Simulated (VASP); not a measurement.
# Cu2Sb (Cuprostibite): cell size against the level of theory

Which functional gives the lattice of Cu2Sb (Cuprostibite) as experiment finds it, and is a dearer one worth its cost? The levels: PBEsol, LDA, PBE, r2SCAN and PBEsol + D3(BJ). The start is a cell from a database of measured crystal structures.

Main program and level: VASP 6.6.1; PBEsol; plane waves and PAW (Cu, Sb), in the first sound run; inputs show where later runs differ.

### Step 1. The starting structure

Before any relaxation, the start is as follows. The structure is tetragonal, space group P4/nmm (No. 129). The conventional cell has a = 4.001 Å, b = 4.001 Å, c = 6.104 Å, α = 90.00°, β = 90.00°, γ = 90.00°. Nearest to Cu lie 8 Cu at 2.59 to 2.83 Å and 4 Sb at 2.71 Å. Cu has 4 Cu at 2.59 Å and 5 Sb at 2.62 to 2.83 Å nearest. Nearest to Sb lie 9 Cu at 2.62 to 2.83 Å. Farther neighbours are not listed.

As a file:

```
Cu Sb
1.0
     4.00060    0.00000    0.00000
     0.00000    4.00060    0.00000
     0.00000    0.00000    6.10430
Cu Sb
4 2
Direct
  0.00000 0.00000 0.00000
  0.50000 0.50000 0.00000
  0.50000 0.00000 0.27000
  0.00000 0.50000 0.73000
  0.50000 0.00000 0.70000
  0.00000 0.50000 0.30000
```

### Step 2. Relaxation with PBEsol

The start need not lie at this functional's minimum. ISIF = 3 frees volume, shape and positions, and EDIFFG sets the threshold on forces and stress at which the search stops. PBEsol restores the gradient expansion of exchange and is tuned for the cells of solids.

File INCAR:

```
SYSTEM = Cu2Sb
PREC = Accurate
ENCUT = 520
EDIFF = 1E-06
NELM = 100
ISMEAR = -1
SIGMA = 0.05
LREAL = .FALSE.
ALGO = Normal
GGA = PS
NBANDS = 33
LASPH = .TRUE.
LORBIT = 11
LWAVE = .FALSE.
LCHARG = .FALSE.
KPAR = 2
IBRION = 2
NSW = 60
ISIF = 3
EDIFFG = -0.01
```

File POSCAR:

```
Cu2Sb
1.0
    4.0006000000      0.0000000000      0.0000000000
    0.0000000000      4.0006000000      0.0000000000
    0.0000000000      0.0000000000      6.1043000000
Cu Sb
4 2
Direct
    0.0000000000      0.0000000000      0.0000000000
    0.5000000000      0.5000000000      0.0000000000
    0.5000000000      0.0000000000      0.2700000000
    0.0000000000      0.5000000000      0.7300000000
    0.5000000000      0.0000000000      0.7000000000
    0.0000000000      0.5000000000      0.3000000000
```

File KPOINTS:

```
Automatic mesh
0
Gamma
6 6 4
0 0 0
```

Potentials, in the order of the species: Cu and Sb (PBE family, release 64).

The run is started by

```console
$ mpirun -np 2 vasp_std
```

Log:

```text
[banner, memory and clock lines left out]
running    2 mpi-ranks, on    1 nodes
 distrk:  each k-point on    1 cores,    2 groups
 distr:  one band on    1 cores,    1 groups

 POSCAR found type information on POSCAR CuSb
 POSCAR found :  2 types and       6 ions
|                                                                             |
|               ----> ADVICE to this user running VASP <----                  |
|                                                                             |
|     You enforced a specific xc type in the INCAR file but a different       |
|     [... a line on the potential file left out ...]
|     I HOPE YOU KNOW WHAT YOU ARE DOING!                                     |
|                                                                             |

 LDA part: xc-table for (Slater+PW92), standard interpolation
 POSCAR, INCAR and KPOINTS ok, starting setup
 FFT: planning ... GRIDC
 FFT: planning ... GRID_SOFT
 FFT: planning ... GRID
 WAVECAR not read
 entering main loop
       N       E                     dE             d eps       ncg     rms          rms(c)
DAV:   1     0.420078411288E+03    0.42008E+03   -0.23175E+04  1988   0.224E+03
DAV:   2     0.483883510077E+01   -0.41524E+03   -0.40680E+03  1980   0.414E+02
DAV:   3    -0.295488901389E+02   -0.34388E+02   -0.33194E+02  2388   0.167E+02
DAV:   4    -0.306546898505E+02   -0.11058E+01   -0.10977E+01  3041   0.322E+01
DAV:   5    -0.306668174151E+02   -0.12128E-01   -0.12123E-01  3101   0.373E+00    0.178E+01
DAV:   6    -0.301362965799E+02    0.53052E+00   -0.72523E+01  2392   0.175E+02    0.121E+01
DAV:   7    -0.263050942612E+02    0.38312E+01   -0.16528E+01  2372   0.101E+02    0.388E+00
DAV:   8    -0.263479058346E+02   -0.42812E-01   -0.20991E+00  2812   0.292E+01    0.213E+00
DAV:   9    -0.263754937632E+02   -0.27588E-01   -0.60568E-01  2862   0.166E+01    0.167E+00
DAV:  10    -0.263188492512E+02    0.56645E-01   -0.24667E-01  2684   0.134E+01    0.324E-01
DAV:  11    -0.263211513409E+02   -0.23021E-02   -0.16269E-02  2816   0.212E+00    0.269E-01
DAV:  12    -0.263209359365E+02    0.21540E-03   -0.78887E-04  2927   0.317E-01    0.150E-01
DAV:  13    -0.263205650575E+02    0.37088E-03   -0.75888E-04  3005   0.641E-01    0.445E-02
DAV:  14    -0.263205456248E+02    0.19433E-04   -0.21801E-04  2925   0.221E-01    0.214E-02
DAV:  15    -0.263205446856E+02    0.93921E-06   -0.76319E-05  2314   0.179E-01    0.170E-02
DAV:  16    -0.263205424803E+02    0.22053E-05   -0.20710E-05  2321   0.109E-01    0.431E-03
DAV:  17    -0.263205421288E+02    0.35147E-06   -0.12267E-06  1134   0.276E-02
   1 F= -.26320542E+02 E0= -.26314073E+02  d E =-.263205E+02
 curvature:   0.00 expect dE= 0.000E+00 dE for cont linesearch  0.000E+00
 trial: gam= 0.00000 g(F)=  0.374E-02 g(S)=  0.859E-01 ort = 0.000E+00 (trialstep = 0.100E+01)
 search vector abs. value=  0.896E-01
 bond charge predicted
       N       E                     dE             d eps       ncg     rms          rms(c)
DAV:   1    -0.285206749107E+02   -0.22001E+01   -0.33273E+01  2041   0.104E+02    0.128E+01
DAV:   2    -0.277806102190E+02    0.74006E+00   -0.27476E+01  2223   0.113E+02    0.660E+00
DAV:   3    -0.263662907702E+02    0.14143E+01   -0.57844E+00  2334   0.608E+01    0.171E+00
DAV:   4    -0.263792945993E+02   -0.13004E-01   -0.81817E-01  2794   0.262E+01    0.167E+00
DAV:   5    -0.263629654304E+02    0.16329E-01   -0.16151E-01  3118   0.116E+01    0.108E+00
DAV:   6    -0.263428268203E+02    0.20139E-01   -0.36290E-02  2915   0.378E+00    0.674E-01
DAV:   7    -0.263469895104E+02   -0.41627E-02   -0.53071E-03  2682   0.197E+00    0.655E-01
DAV:   8    -0.263381347504E+02    0.88548E-02   -0.30303E-02  2740   0.422E+00    0.831E-02
DAV:   9    -0.263386478127E+02   -0.51306E-03   -0.52759E-03  2900   0.556E-01    0.184E-01
DAV:  10    -0.263386477497E+02    0.62995E-07   -0.81919E-05  2253   0.107E-01    0.183E-01
DAV:  11    -0.263386765355E+02   -0.28786E-04   -0.10652E-05  2927   0.810E-02    0.187E-01
DAV:  12    -0.263386841750E+02   -0.76396E-05   -0.19382E-06  1202   0.353E-02    0.180E-01
DAV:  13    -0.263387554955E+02   -0.71320E-04   -0.53117E-04  2580   0.881E-01    0.257E-01
DAV:  14    -0.263385946638E+02    0.16083E-03   -0.29590E-04  2654   0.478E-01    0.175E-01
DAV:  15    -0.263385302867E+02    0.64377E-04   -0.31850E-04  2532   0.622E-01    0.514E-03
DAV:  16    -0.263385361023E+02   -0.58156E-05   -0.63941E-05  2731   0.129E-01    0.155E-02
DAV:  17    -0.263385363589E+02   -0.25661E-06   -0.16324E-06  1217   0.172E-02
   2 F= -.26338536E+02 E0= -.26332532E+02  d E =-.179942E-01
[...]
3 F= -.26349178E+02 E0= -.26343002E+02  d E =-.286354E-01
[...]
4 F= -.26349162E+02 E0= -.26342980E+02  d E =-.286197E-01
[...]
5 F= -.26350555E+02 E0= -.26344371E+02  d E =-.139283E-02
[...]
6 F= -.26352890E+02 E0= -.26346721E+02  d E =-.372838E-02
[...]
7 F= -.26353040E+02 E0= -.26346882E+02  d E =-.387832E-02
 curvature:  -2.31 expect dE=-0.244E-03 dE for cont linesearch -0.428E-06
 trial: gam= 0.07343 g(F)=  0.830E-04 g(S)=  0.228E-04 ort =-0.176E-04 (trialstep = 0.166E+01)
 search vector abs. value=  0.112E-03
 bond charge predicted
       N       E                     dE             d eps       ncg     rms          rms(c)
DAV:   1    -0.263531338158E+02   -0.93699E-04   -0.46676E-02  2051   0.129E+00    0.876E-02
DAV:   2    -0.263531628483E+02   -0.29033E-04   -0.16877E-03  3096   0.640E-01    0.547E-02
DAV:   3    -0.263531334372E+02    0.29411E-04   -0.20513E-04  2396   0.739E-01    0.377E-02
DAV:   4    -0.263531062972E+02    0.27140E-04   -0.80071E-05  2670   0.492E-01    0.939E-03
DAV:   5    -0.263531067415E+02   -0.44433E-06   -0.24216E-05  2955   0.621E-02    0.469E-03
DAV:   6    -0.263531065340E+02    0.20747E-06   -0.16401E-06  1082   0.268E-02
   8 F= -.26353107E+02 E0= -.26346996E+02  d E =-.664264E-04
 trial-energy change:   -0.000066  1 .order   -0.000068   -0.000174    0.000038
 step:   1.3657(harm=  1.3657)  dis= 0.00150  next Energy=   -26.353112 (dE=-0.714E-04)
 reached required accuracy - stopping structural energy minimisation
```

It took 3.8 min on 2 MPI ranks of Intel Xeon Platinum 8488C (Sapphire Rapids), shared host; peak memory 0.48 GiB; 7.5 min of CPU time.

Lines that name or quote the potential files are left out of all logs, and their timing lines are given in words.

From OUTCAR (step 2):

```text
ion  position               nearest neighbor table
   1  0.000  0.000  0.000-   3 2.59   4 2.59   4 2.59   3 2.59   5 2.71   6 2.71   6 2.71   5 2.71

  LATTYP: Found a simple tetragonal cell.
 ALAT       =     4.0006000000
 C/A-ratio  =     1.5258461231

 Subroutine GETGRP returns: Found 16 space group operations
 (whereof  8 operations were pure point group operations)

The static configuration has the point symmetry D_2d.
 The point group associated with its full space group is D_4h.

 Found     30 irreducible k-points:

   k-points           NKPTS =     30   k-points in BZ     NKDIM =     30   number of bands    NBANDS=     33

   dimension x,y,z NGX =    30 NGY =   30 NGZ =   48
   dimension x,y,z NGXF=    60 NGYF=   60 NGZF=   96

   ENCUT  =  520.0 eV  38.22 Ry    6.18 a.u.   7.44  7.44 11.35*2*pi/ulx,y,z

   NELECT =      54.0000    total number of electrons

 k-points in reciprocal lattice and weights: Automatic mesh
   0.00000000  0.00000000  0.00000000       0.007
   0.16666667  0.00000000  0.00000000       0.028
   0.33333333  0.00000000  0.00000000       0.028
   0.50000000  0.00000000  0.00000000       0.014
   0.16666667  0.16666667  0.00000000       0.028
   0.33333333  0.16666667  0.00000000       0.056
   0.50000000  0.16666667  0.00000000       0.028
   0.33333333  0.33333333  0.00000000       0.028
   0.50000000  0.33333333  0.00000000       0.028
[...]
0.50000000  0.33333333  0.50000000       0.028
   0.50000000  0.50000000  0.50000000       0.007

 average (electrostatic) potential at core
       1 -62.7457       2 -62.7457       3 -62.4581       4 -62.4581       5 -83.7926
       6 -83.7926

 E-fermi :   8.8116

 k-point     1 :       0.0000    0.0000    0.0000
  band No.  band energies     occupation
    ...
     22       6.2921      2.00000
     23       6.3822      2.00000
     24       6.4072      2.00000
     25       6.4072      2.00000
     26       7.8544      2.00000
     27      10.2793      0.00000
     28      10.2793      0.00000
     29      10.7003      0.00000
     30      11.6842      0.00000
     31      11.9821      0.00000
    ...

 k-point     2 :       0.1667    0.0000    0.0000
  band No.  band energies     occupation
    ...
     23       6.3026      2.00000
     24       6.3423      2.00000
     25       7.1776      2.00000
     26       8.5300      1.99285
     27       8.5628      1.98627
     28      10.5130      0.00000
     29      11.1237      0.00000
     30      12.0344      0.00000
     31      12.7161      0.00000
     32      13.7212      0.00000
    ...

 k-point     3 :       0.3333    0.0000    0.0000
  band No.  band energies     occupation
    ...
     23       6.4539      2.00000
     24       6.5355      2.00000
     25       7.3504      2.00000
     26       7.8563      2.00000
     27       8.4263      1.99910
     28      10.7891      0.00000
     29      11.0853      0.00000
     30      12.6260      0.00000
     31      13.5375      0.00000
     32      13.6706      0.00000
    ...

  Total        0.0069388      0.0069388     -0.0233337      0.0000000      0.0000000      0.0000000
  in kB        0.1170878      0.1170878     -0.3937436      0.0000000      0.0000000      0.0000000
  external PRESSURE =      -0.0531893 kB  Pullay stress =       0.0000000 kB

  energy-cutoff  :      520.00
  volume of cell :       94.95
      direct lattice vectors                 reciprocal lattice vectors
     3.961809139  0.000000000  0.000000000     0.252409938  0.000000000  0.000000000
     0.000000000  3.961809139 -0.000000000     0.000000000  0.252409938 -0.000000000
     0.000000000  0.000000000  6.049151613     0.000000000  0.000000000  0.165312438

 POSITION                                       TOTAL-FORCE (eV/Angst)
 -----------------------------------------------------------------------------------
      0.00000      0.00000      0.00000         0.000000      0.000000      0.000000
      1.98090      1.98090     -0.00000        -0.000000     -0.000000      0.000000
      1.98090      0.00000      1.60134         0.000000      0.000000      0.003505
      0.00000      1.98090      4.44781         0.000000     -0.000000     -0.003505
      1.98090      0.00000      4.22220         0.000000     -0.000000     -0.002345
      0.00000      1.98090      1.82695         0.000000      0.000000      0.002345
 -----------------------------------------------------------------------------------
    total drift:                                0.000000      0.000000     -0.000000

  FREE ENERGIE OF THE ION-ELECTRON SYSTEM (eV)
  ---------------------------------------------------
  free  energy   TOTEN  =       -26.3531065340 eV

  energy  without entropy=      -26.3408864486  energy(sigma->0) =      -26.34699649

 reached required accuracy - stopping structural energy minimisation

 total charge
# of ion       s       p       d       tot
------------------------------------------
    1        0.416   0.417   9.186  10.020
    2        0.416   0.417   9.186  10.020
    3        0.425   0.364   9.208   9.998
    4        0.425   0.364   9.208   9.998
    5        1.152   1.212   0.062   2.426
    6        1.152   1.212   0.062   2.426
--------------------------------------------------
tot          3.986   3.988  36.913  44.886

[... 3 further parts left out ...]
```

CONTCAR:

```
Cu2Sb
   1.00000000000000
     3.9618091393663732    0.0000000000000000    0.0000000000000000
     0.0000000000000000    3.9618091393663732   -0.0000000000000000
     0.0000000000000000    0.0000000000000000    6.0491516129725573
  Cu              Sb
     4     2
Direct
     0.0000000000000000    0.0000000000000000    0.0000000000000000
     0.5000000000000000    0.5000000000000000    0.0000000000000000
     0.5000000000000000    0.0000000000000000    0.2647217741725968
     0.0000000000000000    0.5000000000000000    0.7352782258274031
     0.5000000000000000    0.0000000000000000    0.6979816275903098
     0.0000000000000000    0.5000000000000000    0.3020183724096901
```

The k-mesh is coarse for a metal. The PAW data sets were made with PBE, which is usual practice but a small mismatch for other functionals. The run keeps the 16 symmetry operations of its start, so it cannot find a distortion of lower symmetry.

The steps of the relaxation:

| step | energy less that of the first step (eV) | largest force (eV/Å) | pressure (GPa) | volume (Å³) |
| --- | --- | --- | --- | --- |
| 1 | 0.0000 | 0.1842 | -3.09 | 97.70 |
| 2 | -0.0180 | 0.1692 | 2.07 | 93.32 |
| 3 | -0.0286 | 0.1091 | 0.08 | 94.94 |
| 4 | -0.0286 | 0.1111 | -0.01 | 94.99 |
| 5 | -0.0300 | 0.0923 | -0.04 | 94.99 |
| 6 | -0.0323 | 0.0349 | -0.10 | 94.96 |
| 7 | -0.0325 | 0.0255 | 0.00 | 94.95 |
| 8 | -0.0326 | 0.0035 | -0.01 | 94.95 |

| conventional cell, symmetrised | before | after | change |
| --- | --- | --- | --- |
| a (Å) | 4.001 | 3.962 | -1.0 % |
| b (Å) | 4.001 | 3.962 | -1.0 % |
| c (Å) | 6.104 | 6.049 | -0.9 % |
| volume (Å³/atom) | 16.28 | 15.82 | -2.8 % |

The atoms that moved most (Å, as changes of fractional coordinates times the final cell):

| atom | dx | dy | dz | length |
| --- | --- | --- | --- | --- |
| Cu4 | 0.000 | 0.000 | 0.032 | 0.032 |
| Cu3 | 0.000 | 0.000 | -0.032 | 0.032 |
| Sb6 | 0.000 | 0.000 | 0.012 | 0.012 |
| Sb5 | 0.000 | 0.000 | -0.012 | 0.012 |

Final coordinates:

```
Cu Sb
1.0
     3.96181    0.00000    0.00000
     0.00000    3.96181    0.00000
     0.00000    0.00000    6.04915
Cu Sb
4 2
Direct
  0.00000 0.00000 0.00000
  0.50000 0.50000 0.00000
  0.50000 0.00000 0.26472
  0.00000 0.50000 0.73528
  0.50000 0.00000 0.69798
  0.00000 0.50000 0.30202
```

This step gave:

```yaml
electrons: 54
bands: 33
irreducible_k_points: 30
symmetry_operations: 16
free_energy_toten: -26.35 eV
energy_at_zero_smearing: -26.35 eV
fermi_energy: 8.812 eV
pressure: -0.005319 GPa
metallic: yes
scf_cycles_over_all_ionic_steps: 77
```

It ends with a largest force of 0.004 eV/Å and a pressure of -0.01 GPa. The volume lies -2.8 % from that of the database's start, which holds the thermal and zero-point expansion of its experiment. The conventional cell has a = 3.962 and c = 6.049 Å.

(Part 1 of 3 ends here.)

[Lines on the potential files, build, host, timing and source positions are cut from VASP's logs without a mark.]

[Logs are printed without paths, hosts, clocks, repeated set-up lines and the standing remarks that a program may print on its own settings, such as how far it seeks lower states.]

[Hosts, paths, dates, database ids (printed as entryN), source tags and the programs' standing remarks are cut or masked in the printed files.]

[A measured line is paired with the nearest computed mode of its activity, which favours agreement.]

[In band tables of VASP the shares of atoms and orbitals are scaled to a sum of 1 inside the atoms' spheres.]
